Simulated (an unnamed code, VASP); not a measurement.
# BAs: VASP beside the unnamed code, part 2 of 2

Wanted: the spread between two codes on one cell, functional and k mesh. The cell is taken from a series of runs on this material, whose earlier steps may have relaxed, scaled, displaced or heated it; both programs get it as it stands.

VASP 6.6.1 and the unnamed code.

So far: Starting point; VASP: zone-centre phonons, PBE.

## Step 3: unnamed code: zone-centre phonons, PBE

Level of this step: the unnamed code beside VASP: Kohn-Sham DFT, plane waves, PBE (unnamed code).

The unnamed code runs on its PAW soft_1 files.

The same cell, functional and mesh now go to the unnamed code, which takes its cutoff from its data sets.

The input, input.yaml:

```yaml
crystal:
  lattice:
    - [0.0, 2.3565707312, 2.4274976956]
    - [2.3565707312, 0.0, 2.4274976956]
    - [2.3565707312, 2.3565707312, 0.0]
  atoms:
    - { symbol: B, position: [0.0, 0.0, 0.0] }
    - { symbol: As, position: [0.75, 0.75, 0.75] }
kpoints:
  mp_grid: { grid: [12, 12, 12] }
hamiltonian:
  xc: pbe
  pseudopotentials: { kind: paw, paw: { folder: soft_1 } }
scf:
  occupations: { method: fixed }
output:
  eigenvalues: true
phonons:
  method: dfpt
  dielectric: true
  rigid_motions: translations
```

Started as:

```console
$ dft run input.yaml --threads 4 --pin off --max-ram 10240MiB --backend cpu --events-out ev --progress --plain --runs-dir out
```

Numbers of over 12 decimals in the logs are rounded to 6 here.

The log of the run:

```text
Engine: dft, aarch64-unknown-linux-gnu
Pseudopotentials: kind: paw
Pseudopotential: B, paw, valence charge 3, recommended cutoff 420 eV (normal), soft_1/B.paw
Pseudopotential: As, paw, valence charge 15, recommended cutoff 420 eV (normal), soft_1/As.paw
Functional definition: PBE
  parameter kappa = 0.804
  parameter beta = 0.066725
  exchange = pbe_x(kappa = kappa, mu = beta*pi^2/3)
  correlation = pbe_c(beta = beta)
Crystal: 2 atoms, lattice volume = 26.962 Å³
Basis set: ecut = 420 eV, 533 PW (Γ), exchange–correlation on 48×48×48 points (8 copies of the dense FFT grid, shifted against one another)
Bands: 13, of which v1, the nominal top of the filled ones, is band 9 counted from 1 (8 counted from 0)
Symmetry: 8 space group operations
k-points: 868 of 1728 (irreducible under 1 space group operation, time reversal used)
Non-local potential: B, projectors of the file, l = 0: 2, l = 1: 2, l = 2: 1
Non-local potential: As, projectors of the file, l = 0: 2, l = 1: 2, l = 2: 3, l = 3: 1
PAW form: soft (Blöchl's): semilocal exchange-correlation on the pseudo side does not see the compensation charge
PAW one-centre angular grid: B, 110 points (default); XC on 64 Gauss nodes
PAW one-centre angular grid: As, 590 points (default); XC on 64 Gauss nodes
Initial density: superposition of atomic densities (chi_scale 0.1, normalization cell, long waves kept (reshape's long-wave potential 0.00 eV rms))
Initial wavefunctions: pseudopotential atomic-orbital guess
Functional: x = pbe(κ = 0.804, μ = 0.219515), c = pbe(β = 0.066725)
SCF iter   1: F=—  HF=-5012.745433 eV  |F-HF|=—  |Δ(HF+E_count)|=         —  Δρ=7.94e-2  dr2=2.20e0  ethr=3.10e-3  ⟨swp⟩=4.3  Hψ=57431  notcnv=0  defer=1075
preconditioner: auto → none  [insulator: Δε(μ)=1.535 eV  Ē_g=12.528 eV  n_scr=8 (ndim 8)  ℏωp=20.2 eV  f_vac=0.000  ε∞_Penn≈3.6]
SCF iter   2: F=—  HF=-5012.121045 eV  |F-HF|=—  |Δ(HF+E_count)|=   6.24e-1  Δρ=2.58e-2  dr2=1.55e-1  ethr=3.10e-3  ⟨swp⟩=2.5  Hψ=24660  notcnv=0  defer=1410
SCF iter   3: F=—  HF=-5012.090848 eV  |F-HF|=—  |Δ(HF+E_count)|=   3.02e-2  Δρ=1.12e-2  dr2=2.28e-2  ethr=8.61e-4  ⟨swp⟩=2.6  Hψ=18593  notcnv=0  defer=1672
SCF iter   4: F=—  HF=-5012.090831 eV  |F-HF|=—  |Δ(HF+E_count)|=   1.65e-5  Δρ=4.71e-3  dr2=4.71e-3  ethr=1.27e-4  ⟨swp⟩=2.9  Hψ=18318  notcnv=0  defer=1718
SCF iter   5: F=—  HF=-5012.090005 eV  |F-HF|=—  |Δ(HF+E_count)|=   8.27e-4  Δρ=1.07e-3  dr2=2.34e-4  ethr=2.62e-5  ⟨swp⟩=3.0  Hψ=20837  notcnv=0  defer=1734
SCF iter   6: F=—  HF=-5012.090016 eV  |F-HF|=—  |Δ(HF+E_count)|=   1.12e-5  Δρ=1.33e-4  dr2=3.41e-6  ethr=1.30e-6  ⟨swp⟩=3.0  Hψ=20829  notcnv=0  defer=1726
SCF iter   7: F=—  HF=-5012.090018 eV  |F-HF|=—  |Δ(HF+E_count)|=   2.34e-6  Δρ=7.90e-6  dr2=1.30e-8  ethr=1.89e-8  ⟨swp⟩=2.0  Hψ=14756  notcnv=0
SCF iter   8: F=—  HF=-5012.090018 eV  |F-HF|=—  |Δ(HF+E_count)|=   2.20e-8  Δρ=4.91e-7  dr2=5.83e-11  ethr=1.00e-12  ⟨swp⟩=5.8  Hψ=72190  notcnv=0
SCF iter   9: F=-5012.090018 eV  HF=-5012.090018 eV  |F-HF|=3.64e-12  |Δ(HF+E_count)|=  4.55e-12  Δρ=7.61e-8  dr2=1.25e-12  ethr=1.00e-12  ⟨swp⟩=6.0  Hψ=48804  notcnv=0
SCF 1 converged in 9 iterations: F = -5012.090018 eV  dr2 = 1.25e-12
  greatest PAW one-centre occupation: 0.999 electrons in one spin orbital (limit 2), on the As atom at site 1 (counted from 0), in its partial waves of l = 2
NSCF: frozen V_eff on 3 k-points
DFPT response loops at Γ: preconditioner auto → none (the input reference at scf.mixing.eps_inf says where Resta's filter doesn't serve); β = 0.50; Broyden in place of MSR1
── the response to a field inside a basis, on 12×12×12 k-points: an SCF that follows is theirs, and a resumed run solves both again ──
Bands: 10, of which v1, the nominal top of the filled ones, is band 9 counted from 1 (8 counted from 0)
k-points: 468 of 1728 (irreducible under 2 space group operations, time reversal used)
Initial density: handed on by an earlier stage of this run
Initial wavefunctions: pseudopotential atomic-orbital guess (no wavefunctions were taken with the density)
Eigensolver: Dense (468 Hₖ)
SCF iter   1: F=—  HF=-5012.089668 eV  |F-HF|=—  |Δ(HF+E_count)|=         —  Δρ=1.23e-4  dr2=9.22e-7  ethr=1.00e-1
preconditioner: auto → none  [insulator: Δε(μ)=1.106 eV  Ē_g=9.742 eV  n_scr=8 (ndim 8)  ℏωp=20.2 eV  f_vac=0.001  ε∞_Penn≈5.3]
SCF iter   2: F=—  HF=-5012.089669 eV  |F-HF|=—  |Δ(HF+E_count)|=   1.18e-6  Δρ=6.63e-5  dr2=3.04e-7  ethr=5.12e-9
SCF iter   3: F=-5012.089669 eV  HF=-5012.089670 eV  |F-HF|=2.09e-8  |Δ(HF+E_count)|=   4.90e-7  Δρ=1.26e-5  dr2=2.47e-8  ethr=1.69e-9
SCF 1 converged in 3 iterations: F = -5012.089669 eV  dr2 = 2.47e-8
DFPT response loops at Γ: mixed as the last ones told, above
SCF converged after 9 iterations
Free energy (F): -5012.090018 eV
Harris-Foulkes:  -5012.090018 eV  (|F-HF|=3.64e-12)
Internal energy: -5012.090018 eV  (E = F + TS)
E sigma→0 (E₀):  -5012.090018 eV
Fermi energy:    10.968197 eV
--- Per-component energies (eV) ---
  E_band       = -215.526379
  E_kinetic    = 147.380698
  E_local      = -1944.897079  (includes V_loc(G=0)·N_el)
  E_nonlocal   = -384.198856
  E_hartree    = 1097.638773
  E_xc         = -103.546424
  E_vxc        = -112.895452  (∫ρ·V_xc dr)
  E_paw        = -2092.431507  (= ΣΔE_a)
  E_vpaw       = -116.193206  (= ΣTr[D̂ρ^β])
  E_aug_tail   = -0.000001  (compensation charges beyond the density's cutoff)
  E_ewald      = -1732.035622
  E_smearing   = -0.000000  (= −TS)
  E_closure    = 0.000000  (closes the sum)
  Σ components = -5012.090018   (vs F -5012.090018, Δ=0.00e0)
--- Band table (eV; the first three rows and the last of 868) ---
  k-point 0: bands = [... 5 lower, -4.6305, 10.6684, 10.9682, 10.9682, 14.1033, 14.1033, 14.2940, 15.6620]
  k-point 1: bands = [... 5 lower, -4.5152, 9.8080, 10.5602, 10.7523, 14.2693, 14.4003, 14.5706, 16.2765]
  k-point 2: bands = [... 5 lower, -4.1732, 7.8934, 10.0621, 10.3010, 14.1835, 15.0291, 15.1185, 17.6034]
  k-point 867: bands = [... 5 lower, -1.7220, 2.0134, 8.8494, 9.2121, 13.5632, 15.6098, 15.8009, 19.7823]
--- Phonons (Γ-DFPT): 4 representative perturbations + reference, on 868 of 1728 k-points (Σ response iterations 12) ---
  k mesh reduced under 1 symmetry operation, with k and −k counted as one. Each operation leaves every solved perturbation unchanged. A smaller set is not considered because the run solves the response to a homogeneous field
  ASR residual: 5.723e-5 → 0.000e0 eV/Å²; symmetrization residual: 3.079e-6 eV/Å²
  ASR residual per site (eV/Å²): 5.72e-5 2.45e-6
  Γ frequencies (cm⁻¹): 0.00 0.00 0.00 696.91 698.06 698.06
  ε∞ (high-frequency dielectric tensor):
        9.578823    -0.000000    -0.000000
       -0.000000     9.578823     0.000000
       -0.000000     0.000000    10.105366
  ε⁰ (static dielectric tensor: ions relaxed, cell fixed):
        9.695520    -0.000000    -0.000000
       -0.000000     9.695520     0.000000
       -0.000000     0.000000    10.204649
  ε⁰ − ε∞ (ionic part):
        0.116697    -0.000000    -0.000000
       -0.000000     0.116697     0.000000
       -0.000000     0.000000     0.099283
  softest optical mode at Γ: 696.91 cm⁻¹; the repairs (sum rule, projections) moved no ω² at Γ by more than (1.38 cm⁻¹)²
  Born effective charges Z* (e; rows j = field, columns β = displacement):
    site 0:
        -0.54254    0.00000   -0.00000
         0.00000   -0.54254   -0.00000
         0.00000   -0.00000   -0.49960
    site 1:
         0.54254   -0.00000    0.00000
         0.00000    0.54254    0.00000
        -0.00000    0.00000    0.49960
  Z* charge neutrality: 5.578e-4 e pre-enforcement
  solved inside a basis spanned on kpoints, on 12×12×12 k-points, its susceptibility summed on 16×16×16: ε∞ is read to err by 2.8e-2, Z* by 1.6e-2 e (field_mesh: kpoints solves on kpoints); Z* is corrected for what the basis lacks
  optical modes at Γ without the LO–TO term, one row a degenerate level:
      ω (cm⁻¹)  modes    IR ((D/Å)²/amu)
        696.91      1             0.6096
        698.06      2             1.4377
  optical modes at Γ + LO–TO along q̂ = [1.0000, 0.0000, 0.0000]:
      ω (cm⁻¹)  modes    IR ((D/Å)²/amu)
        696.91      1             0.6096
        698.06      1             0.7188
        702.30      1             0.7188
  optical modes at Γ + LO–TO along q̂ = [0.0000, 1.0000, 0.0000]:
      ω (cm⁻¹)  modes    IR ((D/Å)²/amu)
        696.91      1             0.6096
        698.06      1             0.7188
        702.30      1             0.7188
  optical modes at Γ + LO–TO along q̂ = [0.0000, 0.0000, 1.0000]:
      ω (cm⁻¹)  modes    IR ((D/Å)²/amu)
        698.06      2             1.4377
        700.33      1             0.6096
```

Elapsed: 66 s, on 4 threads of Arm Neoverse V2, shared host; peak memory 1.4 GiB.

## Step 4: Comparison

Known differences besides the potentials themselves: fixed occupations in the unnamed code, narrow Gaussian smearing in VASP; VASP's response is taken on the typed mesh, the unnamed code refines its own for the field response alone; the data sets hold 18 valence electrons in the unnamed code (on its PAW soft_1 files) and 8 in VASP; the cutoff is 420 eV in the unnamed code and 500 eV in VASP. Total energies have different zeros and are not compared.

The two programs side by side:

```
                                     quantity  unnamed  VASP  difference
                                        ε∞ xx    9.58   9.60     -0.18 %
                                        ε∞ yy    9.58   9.60     -0.18 %
                                        ε∞ zz   10.11  10.12     -0.14 %
 Born charge of B1 (mean of the diagonal) (e)   -0.53  -0.56       +0.03
Born charge of As2 (mean of the diagonal) (e)    0.53   0.56       -0.03
                        optical mode 1 (cm⁻¹)   696.9  702.0     -0.73 %
                   optical mode 2 to 3 (cm⁻¹)   698.1  702.9     -0.68 %
```

Modes are paired by rising frequency, not by their patterns, so a pair may set unlike modes beside each other; they are those without the splitting of longitudinal modes.

## Step 5: Outcome

```
r.m.s. difference of the optical zone-centre modes, each program's sorted by frequency (zone-centre phonons, PBE) : 4.9 cm⁻¹
difference in optical mode 1 (zone-centre phonons, PBE)                                                           : -0.7 %
```

What this shows: The r.m.s. difference of the optical zone-centre modes, each program's sorted by frequency is 4.9 cm⁻¹ (zone-centre phonons, PBE). The data sets hold unlike numbers of valence electrons (18 in the unnamed code and 8 in VASP), so part of the differences may come from the potentials. Among the rows given in per cent, the largest difference of the zone-centre phonons, PBE pair is in optical mode 1, -0.7 %. How closely two codes agree says nothing of how well the functional describes the real material.

[Lines on the potential files, build, host, timing and source positions are cut from VASP's logs without a mark.]

[Logs are printed without paths, hosts, clocks, repeated set-up lines and the standing remarks that a program may print on its own settings, such as how far it seeks lower states.]

[Hosts, paths, dates, database ids (printed as entryN), source tags and the programs' standing remarks are cut or masked in the printed files.]

[VASP runs that did not converge can be left out without a line of their own.]
